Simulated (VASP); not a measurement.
**ZrO2 (P4_2/nmc) under a change of volume**

Strain engineering needs slopes: what does a change of volume do to the lattice and the band edges of ZrO2?

Main program and level: VASP 6.6.1; LDA; plane waves and PAW (Zr_sv, O), in the first sound run; inputs show where later runs differ.

## 1. Set-up

The structure is tetragonal, space group P4_2/nmc (No. 137). Conventional cell: a = 3.596 Å, b = 3.596 Å, c = 5.177 Å, α = 90.00°, β = 90.00°, γ = 90.00°. Nearest to Zr lie 8 O at 2.08 to 2.37 Å. Nearest to O lie 4 Zr at 2.08 to 2.37 Å. Farther neighbours and most contacts between anions are not listed.

## 2. Relax the crystal, LDA

The series starts from the cell that this level prefers, so that zero strain is near zero stress.

This step took 2 runs in a row; the last is shown.

Level: LDA; plane waves and PAW (Zr_sv, O).

Contents of INCAR:

```
SYSTEM = ZrO2
PREC = Accurate
ENCUT = 600
EDIFF = 1E-07
NELM = 120
ISMEAR = 0
SIGMA = 0.02
LREAL = .FALSE.
ALGO = Normal
GGA = CA
NBANDS = 30
LASPH = .TRUE.
LORBIT = 11
LWAVE = .FALSE.
LCHARG = .FALSE.
KPAR = 16
IBRION = 2
NSW = 40
ISIF = 3
EDIFFG = -0.005
POTIM = 0.4
```

Contents of POSCAR:

```
ZrO2
1.0
    3.5599907197      0.0000000000      0.0000000000
    0.0000000000      3.5599907197      0.0000000000
    0.0000000000      0.0000000000      5.1091217818
Zr O
2 4
Direct
    0.0000000000      0.0000000000      0.0000000000
    0.5000000000      0.5000000000      0.5000000000
    0.0000000000      0.5000000000      0.2083620255
    0.0000000000      0.5000000000      0.7083620255
    0.5000000000      0.0000000000      0.2916379745
    0.5000000000      0.0000000000      0.7916379745
```

Contents of KPOINTS:

```
Automatic mesh
0
Gamma
8 8 6
0 0 0
```

Potentials, in the order of the species: Zr_sv and O (LDA family, release 64).

Launch:

```
> mpirun -np 16 vasp_std
```

Log:

```text
[banner, memory and clock lines left out]
running   16 mpi-ranks, on    1 nodes
[...]
|                                                                             |
|           W    W    AA    RRRRR   N    N  II  N    N   GGGG   !!!           |
|           W    W   A  A   R    R  NN   N  II  NN   N  G    G  !!!           |
|           W    W  A    A  R    R  N N  N  II  N N  N  G       !!!           |
|           W WW W  AAAAAA  RRRRR   N  N N  II  N  N N  G  GGG   !            |
|           WW  WW  A    A  R   R   N   NN  II  N   NN  G    G                |
|           W    W  A    A  R    R  N    N  II  N    N   GGGG   !!!           |
|                                                                             |
|     For optimal performance we recommend to set                             |
|       NCORE = 2 up to number-of-cores-per-socket                            |
|     NCORE specifies how many cores store one orbital (NPAR=cpu/NCORE).      |
|     This setting can greatly improve the performance of VASP for DFT.       |
[...]
|     Unfortunately you need to use the default for GW and RPA                |
|     calculations (for HF NCORE is supported but not extensively tested      |
|     yet).                                                                   |
|                                                                             |

 LDA part: xc-table for (Slater(with rela. corr.)+CA(PZ))
 , standard interpolation
 POSCAR, INCAR and KPOINTS ok, starting setup
[...]
entering main loop
       N       E                     dE             d eps       ncg     rms          rms(c)
DAV:   1     0.480092550054E+03    0.48009E+03   -0.30091E+04  3600   0.184E+03
DAV:   2    -0.418529688955E+02   -0.52195E+03   -0.50374E+03  4694   0.464E+02
DAV:   3    -0.731966747370E+02   -0.31344E+02   -0.31181E+02  5274   0.110E+02
DAV:   4    -0.747202398820E+02   -0.15236E+01   -0.15218E+01  5264   0.195E+01
[...]
DAV:  12    -0.628299719868E+02    0.10588E-03   -0.43796E-04  4188   0.142E-01    0.165E-02
DAV:  13    -0.628299738180E+02   -0.18312E-05   -0.31225E-05  5112   0.369E-02    0.858E-03
DAV:  14    -0.628299738567E+02   -0.38686E-07   -0.41394E-07  3718   0.382E-03
   1 F= -.62829974E+02 E0= -.62829974E+02  d E =-.628300E+02
[...]
reached required accuracy - stopping structural energy minimisation
```

Wall time 7 s (16 MPI ranks of Intel Xeon 6975P-C (Granite Rapids), shared host); peak memory 3.9 GiB; 79 s of CPU time.

Lines that name or quote the potential files are left out of all logs, and their timing lines are given in words.

From OUTCAR (step 2):

```text
  Total        0.0126020      0.0126020      0.0136726      0.0000000      0.0000000      0.0000000
  in kB        0.3118217      0.3118217      0.3383123      0.0000000      0.0000000      0.0000000
  external PRESSURE =       0.3206519 kB  Pullay stress =       0.0000000 kB

 POSITION                                       TOTAL-FORCE (eV/Angst)
 -----------------------------------------------------------------------------------
      0.00000      0.00000      0.00000        -0.000000     -0.000000     -0.000000
      1.78000      1.78000      2.55456        -0.000000      0.000000     -0.000000
      0.00000      1.78000      1.06455        -0.000000     -0.000000      0.000066
      0.00000      1.78000      3.61911        -0.000000     -0.000000      0.000066
      1.78000      0.00000      1.49001         0.000000     -0.000000     -0.000066
      1.78000      0.00000      4.04457         0.000000     -0.000000     -0.000066
 -----------------------------------------------------------------------------------
    total drift:                                0.000000      0.000000      0.000000

  FREE ENERGIE OF THE ION-ELECTRON SYSTEM (eV)
  ---------------------------------------------------
  free  energy   TOTEN  =       -62.8299738567 eV

  energy  without entropy=      -62.8299738567  energy(sigma->0) =      -62.82997386

 reached required accuracy - stopping structural energy minimisation

[... 3 further parts left out ...]
[key lines of the parts left out:]
E-fermi :   6.7934
```

Read from the output:

```
energy(sigma→0) of the program : -62.8300 eV
stress, compression positive   : xx, yy, zz 0.03, 0.03, 0.03 GPa
volume                         : 64.751 Å³
ionic steps                    : 1
```

## 3. Relax at fixed volume, LDA

One member in full: the volume is scaled by 0.98, and shape and atoms relax at that volume.

Level: LDA; plane waves and PAW (Zr_sv, O).

Changes to INCAR since step 2:

```diff
@@ -15,7 +15,7 @@
 LCHARG = .FALSE.
-KPAR = 16
+KPAR = 4
 IBRION = 2
 NSW = 40
-ISIF = 3
-EDIFFG = -0.005
+ISIF = 4
+EDIFFG = -0.004
 POTIM = 0.4
```

Changes to POSCAR since step 2:

```diff
@@ -2,5 +2,5 @@
 1.0
-    3.5599907197      0.0000000000      0.0000000000
-    0.0000000000      3.5599907197      0.0000000000
-    0.0000000000      0.0000000000      5.1091217818
+    3.5360974446      0.0000000000      0.0000000000
+    0.0000000000      3.5360974446      0.0000000000
+    0.0000000000      0.0000000000      5.0748313407
 Zr O
```

KPOINTS is that of step 2.

Launch:

```
> mpirun -np 4 vasp_std
```

Log:

```text
[banner, memory and clock lines left out]
running    4 mpi-ranks, on    1 nodes
[...]
LDA part: xc-table for (Slater(with rela. corr.)+CA(PZ))
 , standard interpolation
 POSCAR, INCAR and KPOINTS ok, starting setup
[...]
entering main loop
       N       E                     dE             d eps       ncg     rms          rms(c)
DAV:   1     0.479823097356E+03    0.47982E+03   -0.29941E+04  3600   0.185E+03
DAV:   2    -0.420620410800E+02   -0.52189E+03   -0.50349E+03  4648   0.466E+02
DAV:   3    -0.730955592881E+02   -0.31034E+02   -0.30881E+02  5298   0.110E+02
DAV:   4    -0.746140741186E+02   -0.15185E+01   -0.15170E+01  5264   0.195E+01
[...]
DAV:  12    -0.628033739958E+02    0.82371E-04   -0.34139E-04  4174   0.128E-01    0.170E-02
DAV:  13    -0.628033756032E+02   -0.16075E-05   -0.28954E-05  5178   0.352E-02    0.943E-03
DAV:  14    -0.628033756088E+02   -0.55124E-08   -0.36963E-07  3804   0.388E-03
   1 F= -.62803376E+02 E0= -.62803376E+02  d E =-.628034E+02
[... from here on, the cycles between the ionic steps are left out ...]
   2 F= -.62804704E+02 E0= -.62804704E+02  d E =-.132803E-02
   3 F= -.62807021E+02 E0= -.62807021E+02  d E =-.364515E-02
   4 F= -.62807283E+02 E0= -.62807283E+02  d E =-.390699E-02
   5 F= -.62808047E+02 E0= -.62808047E+02  d E =-.764758E-03
 trial-energy change:   -0.000765  1 .order   -0.000767   -0.001539    0.000005
 step:   1.2585(harm=  1.2585)  dis= 0.00500  next Energy=   -62.808049 (dE=-0.767E-03)
 reached required accuracy - stopping structural energy minimisation
```

It took 52 s on 4 MPI ranks; peak memory 0.92 GiB.

Parts of OUTCAR (step 3):

```text
  Total        1.7987004      1.7987004      1.7653897      0.0000000      0.0000000      0.0000000
  in kB       45.4150034     45.4150034     44.5739484      0.0000000      0.0000000      0.0000000
  external PRESSURE =      45.1346518 kB  Pullay stress =       0.0000000 kB

 POSITION                                       TOTAL-FORCE (eV/Angst)
 -----------------------------------------------------------------------------------
      0.00000      0.00000      0.00000        -0.000000      0.000000      0.000000
      1.77000      1.77000      2.53182         0.000000     -0.000000      0.000000
      3.54000      1.77000      1.07924         0.000000      0.000000      0.002945
      3.54000      1.77000      3.61106         0.000000      0.000000      0.002945
      1.77000      0.00000      1.45257        -0.000000      0.000000     -0.002945
      1.77000      3.54000      3.98439        -0.000000     -0.000000     -0.002945
 -----------------------------------------------------------------------------------
    total drift:                                0.000000      0.000000      0.000000

  FREE ENERGIE OF THE ION-ELECTRON SYSTEM (eV)
  ---------------------------------------------------
  free  energy   TOTEN  =       -62.8080473549 eV

  energy  without entropy=      -62.8080473549  energy(sigma->0) =      -62.80804735

[... 2 parts as in an earlier step ...]

[... 2 further parts left out ...]
[key lines of the parts left out:]
E-fermi :   7.0282
```

Read from the output:

| Property | Result |
| --- | --- |
| energy(sigma→0) of the program | -62.8080 eV |
| stress, compression positive | xx, yy, zz 4.54, 4.54, 4.46 GPa |
| ionic steps | 5 |

(Continued in part 2 of 3.)

[Lines on the potential files, build, host, timing and source positions are cut from VASP's logs without a mark.]

[Logs are printed without paths, hosts, clocks, repeated set-up lines and the standing remarks that a program may print on its own settings, such as how far it seeks lower states.]

[Hosts, paths, dates, database ids (printed as entryN), source tags and the programs' standing remarks are cut or masked in the printed files.]

[In band tables of VASP the shares of atoms and orbitals are scaled to a sum of 1 inside the atoms' spheres.]
